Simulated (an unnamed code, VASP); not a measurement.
## Cross-check of BeSe between VASP and the unnamed code

Wanted: the spread between two codes on one cell, functional and k mesh. The cell is taken from a series of runs on this material, whose earlier steps may have relaxed, scaled, displaced or heated it; both programs get it as it stands.

Program: the unnamed code. Level of theory: plane waves, with VASP 6.6.1 beside it; LDA. Results are calculated unless marked as measured.

### Step 1. The starting structure

It takes space group F-43m (No. 216, cubic). Conventional cell: a = 5.081 Å, b = 5.081 Å, c = 5.081 Å, α = 90.00°, β = 90.00°, γ = 90.00°. Be has 4 Se at 2.20 Å nearest. Se has 4 Be at 2.20 Å nearest. Farther neighbours and most contacts between anions are not listed.

### Step 2. VASP: zone-centre phonons, LDA

Second derivatives magnify differences that forces hide, and they need a tight electronic threshold.

Lines of VASP's logs that name or quote its potential files are left out.

Input file INCAR:

```
SYSTEM = BeSe
PREC = Accurate
ENCUT = 600
EDIFF = 1E-08
NELM = 120
ISMEAR = 0
SIGMA = 0.01
LREAL = .FALSE.
ALGO = Normal
GGA = CA
NBANDS = 10
LORBIT = 11
LWAVE = .FALSE.
LCHARG = .FALSE.
ISIF = 2
IBRION = 8
LEPSILON = .TRUE.
LASPH = .TRUE.
GGA_COMPAT = .FALSE.
EFERMI = MIDGAP
KPAR = 2
```

Input file POSCAR:

```
BeSe
1.0
    0.0000000000      2.5407322539      2.5407322539
    2.5407322539      0.0000000000      2.5407322539
    2.5407322539      2.5407322539      0.0000000000
Be Se
1 1
Direct
    0.0000000000      0.0000000000      0.0000000000
    0.2500000000      0.2500000000      0.2500000000
```

Input file KPOINTS:

```
Automatic mesh
0
Gamma
12 12 12
0 0 0
```

PAW data sets: Be and Se (LDA family, release 64).

Launch:

```
mpirun -np 2 vasp_std
```

Numbers of over 12 decimals in the logs are rounded to 6 here.

Log:

```text
[banner, memory and clock lines left out]
running    2 mpi-ranks, on    1 nodes
 distrk:  each k-point on    1 cores,    2 groups
 distr:  one band on    1 cores,    1 groups

 POSCAR found type information on POSCAR BeSe
 POSCAR found :  2 types and       2 ions
 LDA part: xc-table for (Slater(with rela. corr.)+CA(PZ))
 , standard interpolation
 POSCAR, INCAR and KPOINTS ok, starting setup
 FFT: planning ... GRIDC
 FFT: planning ... GRID_SOFT
 FFT: planning ... GRID
 WAVECAR not read
 entering main loop
       N       E                     dE             d eps       ncg     rms          rms(c)
DAV:   1     0.237132638226E+02    0.23713E+02   -0.42088E+03  1440   0.773E+02
DAV:   2    -0.888954798848E+01   -0.32603E+02   -0.31535E+02  1878   0.114E+02
DAV:   3    -0.102112345568E+02   -0.13217E+01   -0.13195E+01  1800   0.256E+01
DAV:   4    -0.102169097713E+02   -0.56752E-02   -0.56746E-02  1804   0.181E+00
DAV:   5    -0.102169242011E+02   -0.14430E-04   -0.14430E-04  1680   0.923E-02    0.369E+00
DAV:   6    -0.100718181767E+02    0.14511E+00   -0.80700E-02  1628   0.141E+00    0.223E+00
DAV:   7    -0.100103815239E+02    0.61437E-01   -0.13179E-01  1636   0.182E+00    0.254E-01
DAV:   8    -0.100105208425E+02   -0.13932E-03   -0.27650E-03  1646   0.359E-01    0.195E-02
DAV:   9    -0.100105222833E+02   -0.14408E-05   -0.25039E-05  1818   0.362E-02    0.191E-02
DAV:  10    -0.100105232206E+02   -0.93728E-06   -0.35343E-06  1734   0.922E-03    0.300E-03
DAV:  11    -0.100105233485E+02   -0.12792E-06   -0.74557E-07  1646   0.411E-03    0.336E-03
DAV:  12    -0.100105233273E+02    0.21200E-07   -0.55815E-08  1686   0.146E-03    0.329E-04
DAV:  13    -0.100105233283E+02   -0.10371E-08   -0.77895E-09   946   0.456E-04
   1 F= -.10010523E+02 E0= -.10010523E+02  d E =0.000000E+00
 Linear response reoptimize wavefunctions to high precision
DAV:   1    -0.100105233281E+02    0.24880E-09   -0.93898E-10  1188   0.174E-04
DAV:   2    -0.100105233281E+02    0.19043E-10   -0.27678E-11   898   0.413E-05
 Linear response G [H, r] |phi>, progress :
  Direction:   1
       N       E                     dE             d eps       ncg     rms
RMM:   1    -0.435813398015E+02   -0.43581E+02   -0.18062E+01  3475   0.455E+01
RMM:   2    -0.355824326605E+02    0.79989E+01   -0.30929E+00  2389   0.952E+00
RMM:   3    -0.355449105032E+02    0.37522E-01   -0.26515E-01  2495   0.794E-01
RMM:   4    -0.355218761872E+02    0.23034E-01   -0.15935E-02  2589   0.880E-02
RMM:   5    -0.355204883083E+02    0.13879E-02   -0.18164E-03  2569   0.116E-02
RMM:   6    -0.355203274476E+02    0.16086E-03   -0.20117E-04  2619   0.236E-03
RMM:   7    -0.355203106201E+02    0.16827E-04   -0.31895E-05  2274   0.108E-03
RMM:   8    -0.355203093190E+02    0.13012E-05   -0.17543E-05  2188   0.902E-04
RMM:   9    -0.355203085716E+02    0.74733E-06   -0.13919E-05  2054   0.876E-04
RMM:  10    -0.355203090600E+02   -0.48836E-06   -0.24420E-05  1934   0.876E-04
RMM:  11    -0.355203089059E+02    0.15408E-06   -0.39696E-05  1741   0.874E-04
 Linear response G [H, r] |phi>, progress :
  Direction:   2
       N       E                     dE             d eps       ncg     rms
RMM:   1    -0.418404469465E+02   -0.41840E+02   -0.18549E+01  3454   0.444E+01
RMM:   2    -0.374436833780E+02    0.43968E+01   -0.25809E+00  2372   0.873E+00
RMM:   3    -0.374112403827E+02    0.32443E-01   -0.26094E-01  2497   0.740E-01
RMM:   4    -0.373882530153E+02    0.22987E-01   -0.15883E-02  2601   0.828E-02
RMM:   5    -0.373868657803E+02    0.13872E-02   -0.18002E-03  2598   0.114E-02
RMM:   6    -0.373867049688E+02    0.16081E-03   -0.18595E-04  2635   0.247E-03
RMM:   7    -0.373866879321E+02    0.17037E-04   -0.15846E-05  2305   0.124E-03
RMM:   8    -0.373866862667E+02    0.16654E-05   -0.97710E-08  2214   0.106E-03
RMM:   9    -0.373866843122E+02    0.19545E-05    0.12849E-05  2121   0.104E-03
RMM:  10    -0.373866811758E+02    0.31364E-05    0.36588E-05  2024   0.103E-03
RMM:  11    -0.373866845372E+02   -0.33614E-05    0.18814E-05  1814   0.103E-03
 Linear response G [H, r] |phi>, progress :
  Direction:   3
       N       E                     dE             d eps       ncg     rms
RMM:   1    -0.285027881501E+02   -0.28503E+02    0.10987E+02  3378   0.441E+01
RMM:   2    -0.247762136365E+02    0.37266E+01   -0.19331E+00  2369   0.854E+00
RMM:   3    -0.247836395057E+02   -0.74259E-02   -0.18358E-02  2488   0.752E-01
RMM:   4    -0.247837265325E+02   -0.87027E-04   -0.20081E-04  2576   0.851E-02
RMM:   5    -0.247837304909E+02   -0.39584E-05   -0.73641E-06  2601   0.111E-02
RMM:   6    -0.247837305721E+02   -0.81171E-07   -0.13708E-06  2566   0.240E-03
RMM:   7    -0.247837305715E+02    0.53268E-09   -0.11601E-06  2274   0.115E-03
RMM:   8    -0.247837305877E+02   -0.16189E-07   -0.11572E-06  2077   0.985E-04
RMM:   9    -0.247837305875E+02    0.19453E-09   -0.96704E-07  1980   0.958E-04
RMM:  10    -0.247837305941E+02   -0.65895E-08   -0.84063E-08  1826   0.957E-04
 Linear response to external field (no local field effect), progress :
  Direction:   1
       N       E                     dE             d eps       ncg     rms          rms(c)
RMM:   1    -0.600721641343E+00   -0.60072E+00   -0.22303E+00  3310   0.292E+00
RMM:   2    -0.603209071266E+00   -0.24874E-02   -0.46917E-03  2383   0.371E-01
[...]
Linear response to external field, progress :
  Direction:   1
       N       E                     dE             d eps       ncg     rms          rms(c)
RMM:   1    -0.510350551250E+00   -0.51035E+00   -0.18571E+00 12781   0.269E+00
RMM:   2    -0.511900149237E+00   -0.15496E-02   -0.43245E-03  9275   0.355E-01    0.125E+00
RMM:   3    -0.482271805014E+00    0.29628E-01   -0.20782E-02  9341   0.690E-01    0.669E-01
RMM:   4    -0.495890398929E+00   -0.13619E-01   -0.17517E-02  9377   0.650E-01    0.125E-01
RMM:   5    -0.503113837605E+00   -0.72234E-02   -0.32362E-04  9602   0.113E-01    0.245E-02
RMM:   6    -0.503137004002E+00   -0.23166E-04   -0.45635E-06  9839   0.118E-02    0.129E-02
RMM:   7    -0.503320715902E+00   -0.18371E-03   -0.59010E-07  9787   0.416E-03    0.642E-04
RMM:   8    -0.503332672632E+00   -0.11957E-04   -0.23059E-10 10095   0.562E-04    0.516E-04
RMM:   9    -0.503332419844E+00    0.25279E-06   -0.21148E-09  9157   0.148E-04    0.107E-05
RMM:  10    -0.503332144240E+00    0.27560E-06   -0.39389E-09  6291   0.505E-05    0.734E-06
 change of polarisation eV/A/(eV/A) component  1 :     0.929     0.198     0.124
 dielectric tensor                  component  1 :     6.122     1.091     0.685
 Linear response to external field, progress :
  Direction:   2
       N       E                     dE             d eps       ncg     rms          rms(c)
RMM:   1    -0.510317092117E+00   -0.51032E+00   -0.18567E+00 12779   0.269E+00
RMM:   2    -0.511900424321E+00   -0.15833E-02   -0.42926E-03  9273   0.354E-01    0.125E+00
RMM:   3    -0.482272087771E+00    0.29628E-01   -0.20799E-02  9345   0.690E-01    0.669E-01
RMM:   4    -0.495894913048E+00   -0.13623E-01   -0.17537E-02  9383   0.650E-01    0.125E-01
RMM:   5    -0.503119396775E+00   -0.72245E-02   -0.32423E-04  9602   0.113E-01    0.244E-02
RMM:   6    -0.503142383216E+00   -0.22986E-04   -0.45881E-06  9840   0.118E-02    0.128E-02
RMM:   7    -0.503325954869E+00   -0.18357E-03   -0.59858E-07  9794   0.416E-03    0.645E-04
RMM:   8    -0.503337915331E+00   -0.11960E-04   -0.24094E-08 10089   0.564E-04    0.518E-04
RMM:   9    -0.503337668526E+00    0.24681E-06   -0.26892E-08  9118   0.148E-04    0.106E-05
RMM:  10    -0.503337391247E+00    0.27728E-06   -0.41792E-08  6298   0.508E-05    0.729E-06
 change of polarisation eV/A/(eV/A) component  2 :     0.154     0.929     0.122
 dielectric tensor                  component  2 :     0.850     6.122     0.675
 Linear response to external field, progress :
  Direction:   3
       N       E                     dE             d eps       ncg     rms          rms(c)
RMM:   1    -0.510327308803E+00   -0.51033E+00   -0.18569E+00 12783   0.269E+00
RMM:   2    -0.511900708557E+00   -0.15734E-02   -0.42880E-03  9275   0.355E-01    0.125E+00
RMM:   3    -0.482270044711E+00    0.29631E-01   -0.20771E-02  9342   0.690E-01    0.669E-01
RMM:   4    -0.495889098500E+00   -0.13619E-01   -0.17512E-02  9379   0.650E-01    0.125E-01
RMM:   5    -0.503113693004E+00   -0.72246E-02   -0.32350E-04  9598   0.113E-01    0.245E-02
RMM:   6    -0.503136930716E+00   -0.23238E-04   -0.45295E-06  9837   0.118E-02    0.129E-02
RMM:   7    -0.503320615535E+00   -0.18368E-03   -0.58204E-07  9791   0.416E-03    0.643E-04
RMM:   8    -0.503332583524E+00   -0.11968E-04    0.42619E-09 10092   0.562E-04    0.516E-04
RMM:   9    -0.503332326967E+00    0.25656E-06    0.24275E-09  9156   0.148E-04    0.106E-05
RMM:  10    -0.503332049719E+00    0.27725E-06   -0.59849E-09  6290   0.507E-05    0.732E-06
 change of polarisation eV/A/(eV/A) component  3 :     0.128     0.194     0.929
 dielectric tensor                  component  3 :     0.708     1.068     6.122
 Linear response DOF=           2
 Linear response progress:
  Degree of freedom:   1/  2
       N       E                     dE             d eps       ncg     rms          rms(c)
RMM:   1    -0.101937847117E-01   -0.10194E-01   -0.89953E-03 13226   0.595E-01
RMM:   2    -0.876850201707E-02    0.14253E-02   -0.56027E-04  8970   0.133E-01    0.648E-02
RMM:   3    -0.873889788481E-02    0.29604E-04   -0.10150E-04  9476   0.350E-02    0.358E-02
RMM:   4    -0.881751035350E-02   -0.78612E-04   -0.10043E-04  9229   0.393E-02    0.329E-03
RMM:   5    -0.881171506243E-02    0.57953E-05   -0.12055E-05  9729   0.508E-03    0.681E-04
RMM:   6    -0.881019986768E-02    0.15152E-05    0.56943E-07  9619   0.553E-04    0.313E-04
RMM:   7    -0.880923082789E-02    0.96904E-06    0.60322E-07  9758   0.340E-04    0.392E-05
RMM:   8    -0.880937106429E-02   -0.14024E-06   -0.23972E-07  9937   0.682E-05    0.127E-05
RMM:   9    -0.880929901799E-02    0.72046E-07   -0.95478E-08 10127   0.395E-05    0.285E-06
RMM:  10    -0.880930667880E-02   -0.76608E-08   -0.15974E-07  9484   0.268E-05    0.957E-07
RMM:  11    -0.880930652976E-02    0.14905E-09   -0.16837E-07  7330   0.255E-05    0.690E-08
 first order change of Fermi-energy  -0.22078E+00
 force on displaced ion       1 direction 1 :  -8.139  -0.000  -0.000
 Born effective charge ion    1 direction 1 :   1.477   0.000   0.000
 Linear response progress:
  Degree of freedom:   2/  2
       N       E                     dE             d eps       ncg     rms          rms(c)
RMM:   1    -0.795759567745E-01   -0.79576E-01    0.73944E-02 12402   0.164E+00
RMM:   2    -0.791144924340E-01    0.46146E-03   -0.10148E-03  9070   0.245E-01    0.101E-01
RMM:   3    -0.794223820748E-01   -0.30789E-03   -0.10178E-05  9601   0.390E-02    0.567E-02
RMM:   4    -0.799707666011E-01   -0.54838E-03   -0.75373E-06  9281   0.364E-02    0.849E-03
RMM:   5    -0.799725302462E-01   -0.17636E-05    0.46781E-06  9662   0.637E-03    0.387E-03
RMM:   6    -0.799694635007E-01    0.30667E-05    0.28845E-07  9949   0.770E-04    0.308E-03
RMM:   7    -0.799633828953E-01    0.60806E-05   -0.21458E-07  9873   0.511E-04    0.620E-04
RMM:   8    -0.799616948303E-01    0.16881E-05    0.26355E-09 10047   0.163E-04    0.140E-04
RMM:   9    -0.799613115596E-01    0.38327E-06    0.53050E-08  9691   0.967E-05    0.113E-05
RMM:  10    -0.799613118494E-01   -0.28974E-09    0.11688E-07 10404   0.691E-05    0.107E-06
RMM:  11    -0.799613220198E-01   -0.10170E-07    0.30919E-08  9636   0.630E-05    0.438E-07
RMM:  12    -0.799613199801E-01    0.20397E-08    0.13373E-08  7441   0.623E-05    0.150E-07
 first order change of Fermi-energy   0.22094E+00
 force on displaced ion       2 direction 1 :  -8.148   0.000   0.000
 Born effective charge ion    2 direction 1 :  -1.478   0.000   0.000
 Born effective charges drift removed
 Linear response finished
```

OUTCAR, selected parts (step 2):

```text
ion  position               nearest neighbor table
   1  0.000  0.000  0.000-   2 2.20   2 2.20   2 2.20   2 2.20
   2  0.250  0.250  0.250-   1 2.20   1 2.20   1 2.20   1 2.20

  LATTYP: Found a face centered cubic cell.
 ALAT       =     5.0814645078

 Subroutine GETGRP returns: Found 24 space group operations
 (whereof 24 operations were pure point group operations)

The static configuration has the point symmetry T_d .

 Found     72 irreducible k-points:

   k-points           NKPTS =     72   k-points in BZ     NKDIM =     72   number of bands    NBANDS=     10

   dimension x,y,z NGX =    30 NGY =   30 NGZ =   30
   dimension x,y,z NGXF=    60 NGYF=   60 NGZF=   60

   ENCUT  =  600.0 eV  44.10 Ry    6.64 a.u.   7.18  7.18  7.18*2*pi/ulx,y,z

   NELECT =       8.0000    total number of electrons

 k-points in reciprocal lattice and weights: Automatic mesh
   0.00000000  0.00000000  0.00000000       0.001
   0.08333333  0.00000000  0.00000000       0.005
   0.16666667  0.00000000  0.00000000       0.005
   0.25000000  0.00000000  0.00000000       0.005
   0.33333333  0.00000000  0.00000000       0.005
   0.41666667  0.00000000  0.00000000       0.005
   0.50000000  0.00000000  0.00000000       0.002
   0.08333333  0.08333333  0.00000000       0.003
   0.16666667  0.08333333  0.00000000       0.014
[...]
-0.33333333  0.50000000  0.16666667       0.007
  -0.25000000  0.50000000  0.25000000       0.003

 average (electrostatic) potential at core
       1 -32.7571       2 -59.8566

  Total        0.0612992      0.0612992      0.0612992     -0.0000000      0.0000000     -0.0000000
  in kB        2.9940488      2.9940488      2.9940488     -0.0000000      0.0000000     -0.0000000
  external PRESSURE =       2.9940488 kB  Pullay stress =       0.0000000 kB

  energy-cutoff  :      600.00
  volume of cell :       32.80
      direct lattice vectors                 reciprocal lattice vectors
     0.000000000  2.540732254  2.540732254    -0.196793660  0.196793660  0.196793660
     2.540732254  0.000000000  2.540732254     0.196793660 -0.196793660  0.196793660
     2.540732254  2.540732254  0.000000000     0.196793660  0.196793660 -0.196793660

 POSITION                                       TOTAL-FORCE (eV/Angst)
 -----------------------------------------------------------------------------------
      0.00000      0.00000      0.00000        -0.000000     -0.000000     -0.000000
      1.27037      1.27037      1.27037         0.000000      0.000000      0.000000
 -----------------------------------------------------------------------------------
    total drift:                                0.000000      0.000000      0.000000

 MACROSCOPIC STATIC DIELECTRIC TENSOR (including local field effects in DFT)
 ------------------------------------------------------
           6.122091    -0.000000     0.000000
           0.000000     6.122091    -0.000000
          -0.000000     0.000000     6.122091
 ------------------------------------------------------

 PIEZOELECTRIC TENSOR (including local field effects)  for field in x, y, z        (C/m^2)
          XX          YY          ZZ          XY          YZ          ZX
  --------------------------------------------------------------------------------
  x    -0.00000    -0.00000     0.00000     0.00000    -0.57703     0.00000
  y    -0.00000     0.00000     0.00000     0.00000    -0.00000    -0.57703
  z     0.00000     0.00000    -0.00000    -0.57703     0.00000     0.00000

 BORN EFFECTIVE CHARGES (including local field effects) (in |e|, cummulative output)
 ---------------------------------------------------------------------------------
 ion    1
    1     1.47702     0.00000     0.00000
    2     0.00000     1.47702     0.00000
    3     0.00000     0.00000     1.47702
 ion    2
    1    -1.47702     0.00000     0.00000
    2     0.00000    -1.47702     0.00000
    3     0.00000     0.00000    -1.47702

 Eigenvectors and eigenvalues of the dynamical matrix
 ----------------------------------------------------

   1 f  =   15.682155 THz    98.533887 2PiTHz  523.100389 cm-1    64.856153 meV
             X         Y         Z           dx          dy          dz
      0.000000  0.000000  0.000000     0.000000   -0.947339    0.000000
      1.270366  1.270366  1.270366     0.000000    0.320234    0.000000

   2 f  =   15.682155 THz    98.533887 2PiTHz  523.100389 cm-1    64.856153 meV
             X         Y         Z           dx          dy          dz
      0.000000  0.000000  0.000000     0.947339    0.000000    0.000000
      1.270366  1.270366  1.270366    -0.320234    0.000000    0.000000

   3 f  =   15.682155 THz    98.533887 2PiTHz  523.100389 cm-1    64.856153 meV
             X         Y         Z           dx          dy          dz
      0.000000  0.000000  0.000000    -0.000000   -0.000000   -0.947339
      1.270366  1.270366  1.270366    -0.000000    0.000000    0.320234

   4 f/i=    0.002524 THz     0.015860 2PiTHz    0.084197 cm-1     0.010439 meV
             X         Y         Z           dx          dy          dz
      0.000000  0.000000  0.000000     0.305170   -0.096957   -0.004470
      1.270366  1.270366  1.270366     0.902777   -0.286826   -0.013224

   5 f/i=    0.002524 THz     0.015860 2PiTHz    0.084197 cm-1     0.010439 meV
             X         Y         Z           dx          dy          dz
      0.000000  0.000000  0.000000     0.096699    0.302440    0.041583
      1.270366  1.270366  1.270366     0.286062    0.894699    0.123014

   6 f/i=    0.002524 THz     0.015860 2PiTHz    0.084197 cm-1     0.010439 meV
             X         Y         Z           dx          dy          dz
      0.000000  0.000000  0.000000    -0.008368   -0.040977    0.317491
      1.270366  1.270366  1.270366    -0.024756   -0.121221    0.939225

 MACROSCOPIC STATIC DIELECTRIC TENSOR IONIC CONTRIBUTION
 ------------------------------------------------------
           1.477785     0.000000     0.000000
           0.000000     1.477785     0.000000
           0.000000     0.000000     1.477785
 ------------------------------------------------------

 ELASTIC MODULI CONTR FROM IONIC RELAXATION (kBar)
 Direction    XX          YY          ZZ          XY          YZ          ZX
 --------------------------------------------------------------------------------
 XX          -0.0000      0.0000     -0.0000     -0.0000      0.0000      0.0000
 YY           0.0000     -0.0000      0.0000     -0.0000     -0.0000     -0.0000
 ZZ          -0.0000      0.0000     -0.0000      0.0000     -0.0000      0.0000
 XY          -0.0000     -0.0000      0.0000   -147.2238      0.0000      0.0000
 YZ           0.0000     -0.0000     -0.0000      0.0000   -147.2238      0.0000
 ZX           0.0000     -0.0000      0.0000      0.0000      0.0000   -147.2238
 --------------------------------------------------------------------------------

 PIEZOELECTRIC TENSOR IONIC CONTR  for field in x, y, z        (C/m^2)
          XX          YY          ZZ          XY          YZ          ZX
  --------------------------------------------------------------------------------
  x    -0.00000     0.00000     0.00000     0.00000     0.43890     0.00000
  y    -0.00000     0.00000    -0.00000     0.00000     0.00000     0.43890
  z     0.00000     0.00000    -0.00000     0.43890     0.00000     0.00000
```

[end of part 1 of 2]

[Lines on the potential files, build, host, timing and source positions are cut from VASP's logs without a mark.]

[Logs are printed without paths, hosts, clocks, repeated set-up lines and the standing remarks that a program may print on its own settings, such as how far it seeks lower states.]

[Hosts, paths, dates, database ids (printed as entryN), source tags and the programs' standing remarks are cut or masked in the printed files.]

[VASP runs that did not converge can be left out without a line of their own.]
